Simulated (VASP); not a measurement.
# NaTl (R-3m) in VASP: further runs, part 2 of 2

VASP 6.6.1.

## (3) Electric field gradients, PBEsol (equal xy, yz and zx shear strains of +1 %)

Input file INCAR:

```
  ALGO = Normal
  EDIFF = 1E-8
  ENCUT = 520
  GGA = PS
  ISIF = 2
  ISMEAR = -1
  LASPH = True
  LCHARG = False
  LEFG = True
  LREAL = False
  LWAVE = False
  NBANDS = 28
  NELM = 80
  PREC = Accurate
  SIGMA = 0.05
```

Input file KPOINTS:

```
k-points
0
Gamma
  10 10 10
```

Input file POSCAR:

```
NaTl
1.0
    0.0373530000      3.7539765000      3.7539765000
    3.7539765000      0.0373530000      3.7539765000
    3.7539765000      3.7539765000      0.0373530000
Na Tl
2 2
Direct
    0.5000000000      0.5000000000      0.5000000000
    0.7500000000      0.7500000000      0.7500000000
    0.0000000000      0.0000000000      0.0000000000
    0.2500000000      0.2500000000      0.2500000000
```

Potentials or basis: VASP PAW PBE potentials, release 64 (Na_pv, Tl_d).

The run is started by

```sh
> cat potpaw_PBE.64/Na_pv/POTCAR potpaw_PBE.64/Tl_d/POTCAR > POTCAR
> mpirun -np 1 vasp_std > vasp.out
```

OUTCAR:

```text
EDIFF = 1E-8
   ENCUT = 520
   GGA = PS
   ISIF = 2
   ISMEAR = -1
   LASPH = True
   LREAL = False
   NELM = 80
   PREC = Accurate

 ion  position               nearest neighbor table
   1  0.500  0.500  0.500-   4 3.22   4 3.22   4 3.22   4 3.27
   2  0.750  0.750  0.750-   3 3.22   3 3.22   3 3.22   3 3.27
   3  0.000  0.000  0.000-   2 3.22   2 3.22   2 3.22   4 3.22   4 3.22   4 3.22   4 3.27   2 3.27

   4  0.250  0.250  0.250-   3 3.22   3 3.22   3 3.22   1 3.22   1 3.22   1 3.22   3 3.27   1 3.27

  LATTYP: Found a trigonal (rhomboedric) cell.
 ALAT       =     5.3090558833
 COS(alpha) =     0.5099250056

  Lattice vectors:

 A1 = (   0.0373530000,   3.7539765000,   3.7539765000)
 A2 = (   3.7539765000,   0.0373530000,   3.7539765000)
 A3 = (   3.7539765000,   3.7539765000,   0.0373530000)

Analysis of symmetry for initial positions (statically):
=====================================================================
 Subroutine PRICEL returns:
 Original cell was already a primitive cell.

 Routine SETGRP: Setting up the symmetry group for a
 trigonal (rhombohedral) supercell.

 Subroutine GETGRP returns: Found 12 space group operations
 (whereof  6 operations were pure point group operations)
 out of a pool of 12 trial point group operations.

The static configuration has the point symmetry C_3v.
 The point group associated with its full space group is D_3d.

Analysis of symmetry for dynamics (positions and initial velocities):
=====================================================================
[... 916 lines left out ...]

  FORCE on cell =-STRESS in cart. coord.  units (eV):
  Direction    XX          YY          ZZ          XY          YZ          ZX
  --------------------------------------------------------------------------------------
  -------------------------------------------------------------------------------------
  Total        0.0571821      0.0571821      0.0571821     -0.1198738     -0.1198738     -0.1198738
  in kB        0.8790154      0.8790154      0.8790154     -1.8427263     -1.8427263     -1.8427263
  external PRESSURE =       0.8790154 kB  Pullay stress =       0.0000000 kB

 VOLUME and BASIS-vectors are now :
 -----------------------------------------------------------------------------
  energy-cutoff  :      520.00
  volume of cell :      104.23
      direct lattice vectors                 reciprocal lattice vectors
     0.037353000  3.753976500  3.753976500    -0.135196704  0.133864717  0.133864717
     3.753976500  0.037353000  3.753976500     0.133864717 -0.135196704  0.133864717
     3.753976500  3.753976500  0.037353000     0.133864717  0.133864717 -0.135196704

 POSITION                                       TOTAL-FORCE (eV/Angst)
 -----------------------------------------------------------------------------------
      3.77265      3.77265      3.77265         0.001114      0.001114      0.001114
      5.65898      5.65898      5.65898        -0.001114     -0.001114     -0.001114
      0.00000      0.00000      0.00000        -0.004025     -0.004025     -0.004025
      1.88633      1.88633      1.88633         0.004025      0.004025      0.004025
 -----------------------------------------------------------------------------------
    total drift:                               -0.000000      0.000000      0.000000

  FREE ENERGIE OF THE ION-ELECTRON SYSTEM (eV)
  ---------------------------------------------------
  free  energy   TOTEN  =        -8.5892538845 eV

  energy  without entropy=       -8.5794988674  energy(sigma->0) =       -8.58437638

 Electric field gradients (V/A^2)
---------------------------------------------------------------------
 ion       V_xx      V_yy      V_zz      V_xy      V_xz      V_yz
---------------------------------------------------------------------
   1      -0.000    -0.000     0.000     0.093     0.093     0.093
   2      -0.000    -0.000     0.000     0.093     0.093     0.093
   3       0.000     0.000     0.000     8.349     8.349     8.349
   4       0.000     0.000     0.000     8.349     8.349     8.349
---------------------------------------------------------------------

 Electric field gradients after diagonalization (V/A^2)
 (convention: |V_zz| > |V_xx| > |V_yy|)
----------------------------------------------------------------------
 ion       V_xx      V_yy      V_zz     asymmetry (V_yy - V_xx)/ V_zz
----------------------------------------------------------------------
   1      -0.093    -0.093     0.186       0.000
   2      -0.093    -0.093     0.186       0.000
   3      -8.349    -8.349    16.699       0.000
   4      -8.349    -8.349    16.699       0.000
----------------------------------------------------------------------

           NMR quadrupolar parameters

 Cq : quadrupolar parameter    Cq=e*Q*V_zz/h
 eta: asymmetry parameters     (V_yy - V_xx)/ V_zz
 Q  : nuclear electric quadrupole moment in mb (millibarn)
----------------------------------------------------------------------
 ion       Cq(MHz)       eta       Q (mb)
----------------------------------------------------------------------
   1       0.000       0.000       1.000
   2       0.000       0.000       1.000
   3       0.040       0.000       1.000
   4       0.040       0.000       1.000
----------------------------------------------------------------------
```

Run time: 4.9 min. Hardware: 1 thread of Intel Xeon Platinum 8488C (Sapphire Rapids), shared host; peak memory 0.43 GiB.

Results:

```
Free energy                             : -8.5893 eV
Pressure                                : 0.1 GPa
Largest force                           : 0.007 eV/Å
Band gap on the k mesh                  : zero (bands 20 and 21 overlap by 1.22 eV)
Largest electric field gradient by atom : Na +0.2; Tl +16.7 V/Å²
```

Forces on the atoms (eV/Å):
```
Na   0.001  0.001  0.001
Na  -0.001 -0.001 -0.001
Tl  -0.004 -0.004 -0.004
Tl   0.004  0.004  0.004
```

Electric field gradients, principal values (V/Å²):
| atom | least | middle | greatest (by size) |
| --- | --- | --- | --- |
| 1 Na | -0.093 | -0.093 | 0.186 |
| 2 Na | -0.093 | -0.093 | 0.186 |
| 3 Tl | -8.349 | -8.349 | 16.699 |
| 4 Tl | -8.349 | -8.349 | 16.699 |

Caveat: the cell differs from its parent crystal (equal xy, yz and zx shear strains of +1 %); without QUAD_EFG the Cq values of the log hold for a quadrupole moment of 1 mb, not for the nuclei; the PAW data sets were made with another functional, which shifts forces and pressure a little; spin-orbit coupling is left out, which moves the levels of the heavy elements.

## (4) Electric field gradients, PBEsol (equal xy, yz and zx shear strains of -2 %)

Input file INCAR:

```
SYSTEM = NaTl
PREC = Accurate
ENCUT = 520
EDIFF = 1E-8
ISMEAR = -1
SIGMA = 0.05
LREAL = .FALSE.
LASPH = .TRUE.
NELM = 80
ALGO = Normal
ISIF = 2
LWAVE = .FALSE.
LCHARG = .FALSE.
GGA = PS
LEFG = .TRUE.
NBANDS = 28
```

Input file KPOINTS:

```
regular mesh
0
G
  10 10 10
  0 0 0
```

Input file POSCAR:

```
NaTl
1.0
   -0.0747060000      3.6979470000      3.6979470000
    3.6979470000     -0.0747060000      3.6979470000
    3.6979470000      3.6979470000     -0.0747060000
Na Tl
2 2
Direct
    0.5000000000      0.5000000000      0.5000000000
    0.7500000000      0.7500000000      0.7500000000
    0.0000000000      0.0000000000      0.0000000000
    0.2500000000      0.2500000000      0.2500000000
```

Potentials or basis: VASP PAW PBE potentials, release 64 (Na_pv, Tl_d).

The run is started by

```sh
> cat potpaw_PBE.64/Na_pv/POTCAR potpaw_PBE.64/Tl_d/POTCAR > POTCAR
> mpirun -np 1 vasp_std > vasp.out
```

OUTCAR:

```text
SYSTEM = NaTl
   PREC = Accurate
   ENCUT = 520
   EDIFF = 1E-8
   ISMEAR = -1
   LREAL = .FALSE.
   LASPH = .TRUE.
   NELM = 80
   ISIF = 2
   GGA = PS

 ion  position               nearest neighbor table
   1  0.500  0.500  0.500-   4 3.17   4 3.26   4 3.26   4 3.26
   2  0.750  0.750  0.750-   3 3.17   3 3.26   3 3.26   3 3.26
   3  0.000  0.000  0.000-   2 3.17   4 3.17   2 3.26   2 3.26   2 3.26   4 3.26   4 3.26   4 3.26

   4  0.250  0.250  0.250-   1 3.17   3 3.17   3 3.26   3 3.26   3 3.26   1 3.26   1 3.26   1 3.26

  LATTYP: Found a trigonal (rhomboedric) cell.
 ALAT       =     5.2302203602
 COS(alpha) =     0.4797000918

  Lattice vectors:

 A1 = (  -0.0747060000,   3.6979470000,   3.6979470000)
 A2 = (   3.6979470000,  -0.0747060000,   3.6979470000)
 A3 = (   3.6979470000,   3.6979470000,  -0.0747060000)

Analysis of symmetry for initial positions (statically):
=====================================================================
 Subroutine PRICEL returns:
 Original cell was already a primitive cell.

 Routine SETGRP: Setting up the symmetry group for a
 trigonal (rhombohedral) supercell.

 Subroutine GETGRP returns: Found 12 space group operations
 (whereof  6 operations were pure point group operations)
 out of a pool of 12 trial point group operations.

The static configuration has the point symmetry C_3v.
 The point group associated with its full space group is D_3d.

Analysis of symmetry for dynamics (positions and initial velocities):
=====================================================================
 Subroutine PRICEL returns:
 Original cell was already a primitive cell.

 Routine SETGRP: Setting up the symmetry group for a
[... 914 lines left out ...]
  Direction    XX          YY          ZZ          XY          YZ          ZX
  --------------------------------------------------------------------------------------
  -------------------------------------------------------------------------------------
  Total        0.0770513      0.0770513      0.0770513      0.2488012      0.2488012      0.2488012
  in kB        1.1847185      1.1847185      1.1847185      3.8254954      3.8254954      3.8254954
  external PRESSURE =       1.1847185 kB  Pullay stress =       0.0000000 kB

 VOLUME and BASIS-vectors are now :
 -----------------------------------------------------------------------------
  energy-cutoff  :      520.00
  volume of cell :      104.20
      direct lattice vectors                 reciprocal lattice vectors
    -0.074706000  3.697947000  3.697947000    -0.131180355  0.133885104  0.133885104
     3.697947000 -0.074706000  3.697947000     0.133885104 -0.131180355  0.133885104
     3.697947000  3.697947000 -0.074706000     0.133885104  0.133885104 -0.131180355

 POSITION                                       TOTAL-FORCE (eV/Angst)
 -----------------------------------------------------------------------------------
      3.66059      3.66059      3.66059        -0.000313     -0.000313     -0.000313
      5.49089      5.49089      5.49089         0.000313      0.000313      0.000313
      0.00000      0.00000      0.00000         0.001184      0.001184      0.001184
      1.83030      1.83030      1.83030        -0.001184     -0.001184     -0.001184
 -----------------------------------------------------------------------------------
    total drift:                               -0.000000      0.000000      0.000000

  FREE ENERGIE OF THE ION-ELECTRON SYSTEM (eV)
  ---------------------------------------------------
  free  energy   TOTEN  =        -8.5836101664 eV

  energy  without entropy=       -8.5736041082  energy(sigma->0) =       -8.57860714

 Electric field gradients (V/A^2)
---------------------------------------------------------------------
 ion       V_xx      V_yy      V_zz      V_xy      V_xz      V_yz
---------------------------------------------------------------------
   1      -0.000     0.000     0.000    -0.185    -0.185    -0.185
   2      -0.000     0.000     0.000    -0.185    -0.185    -0.185
   3       0.000     0.000    -0.000   -16.715   -16.715   -16.715
   4      -0.000     0.000    -0.000   -16.715   -16.715   -16.715
---------------------------------------------------------------------

 Electric field gradients after diagonalization (V/A^2)
 (convention: |V_zz| > |V_xx| > |V_yy|)
----------------------------------------------------------------------
 ion       V_xx      V_yy      V_zz     asymmetry (V_yy - V_xx)/ V_zz
----------------------------------------------------------------------
   1       0.185     0.185    -0.371       0.000
   2       0.185     0.185    -0.371       0.000
   3      16.715    16.715   -33.430       0.000
   4      16.715    16.715   -33.430       0.000
----------------------------------------------------------------------

           NMR quadrupolar parameters

 Cq : quadrupolar parameter    Cq=e*Q*V_zz/h
 eta: asymmetry parameters     (V_yy - V_xx)/ V_zz
 Q  : nuclear electric quadrupole moment in mb (millibarn)
----------------------------------------------------------------------
 ion       Cq(MHz)       eta       Q (mb)
----------------------------------------------------------------------
   1      -0.001       0.000       1.000
   2      -0.001       0.000       1.000
   3      -0.081       0.000       1.000
   4      -0.081       0.000       1.000
----------------------------------------------------------------------
```

stdout:

```text
POSCAR found type information on POSCAR NaTl
 POSCAR found :  2 types and       4 ions
 scaLAPACK will be used
 -----------------------------------------------------------------------------
|                                                                             |
|                                                                             |
|     You enforced a specific xc type in the INCAR file but a different       |
|     I HOPE YOU KNOW WHAT YOU ARE DOING!                                     |
|                                                                             |
 -----------------------------------------------------------------------------

 LDA part: xc-table for (Slater+PW92), standard interpolation
 POSCAR, INCAR and KPOINTS ok, starting setup
 FFT: planning ... GRIDC
 FFT: planning ... GRID_SOFT
 FFT: planning ... GRID
 WAVECAR not read
 entering main loop
ion   1

ion   2

ion   3

ion   4
```

Wall time 3.3 min (1 thread of Intel Xeon (Emerald Rapids), shared host); peak memory 0.43 GiB.

Results:

```yaml
Free_energy: -8.5836 eV
Pressure: 0.1 GPa
Band_gap_on_the_k_mesh: zero (bands 20 and 21 overlap by 1.26 eV)
Largest_electric_field_gradient_by_atom: Na -0.4; Tl -33.4 V/Å²
```

Forces on the atoms (eV/Å):
```
Na   0.000  0.000  0.000
Na   0.000  0.000  0.000
Tl   0.001  0.001  0.001
Tl  -0.001 -0.001 -0.001
```

Electric field gradients, principal values (V/Å²):
| atom | least | middle | greatest (by size) |
| --- | --- | --- | --- |
| 1 Na | 0.185 | 0.185 | -0.371 |
| 2 Na | 0.185 | 0.185 | -0.371 |
| 3 Tl | 16.715 | 16.715 | -33.430 |
| 4 Tl | 16.715 | 16.715 | -33.430 |

Caveat: the cell differs from its parent crystal (equal xy, yz and zx shear strains of -2 %); without QUAD_EFG the Cq values of the log hold for a quadrupole moment of 1 mb, not for the nuclei; the PAW data sets were made with another functional, which shifts forces and pressure a little; spin-orbit coupling is left out, which moves the levels of the heavy elements.

## (5) The runs side by side

```tsv
cell	gap on the mesh (eV)	pressure (GPa)
a = 5.256 Å, angles 60.7°, 4 atoms	none	0.1
a = 5.309 Å, angles 59.3°, 4 atoms	none	0.1
a = 5.230 Å, angles 61.3°, 4 atoms	none	0.1
```

Alike in all rows: task electric field gradients; level PBEsol; potentials or basis VASP PAW PBE potentials, release 64 (Na_pv, Tl_d); no spin polarisation; k mesh 10 × 10 × 10; cutoff (eV) 520; smearing fermi-dirac 0.05 eV.

Caveats: the PAW data sets were made with another functional, which shifts forces and pressure a little; spin-orbit coupling is left out, which moves the levels of the heavy elements.

Absolute energies hang on the potentials; compare differences alone.
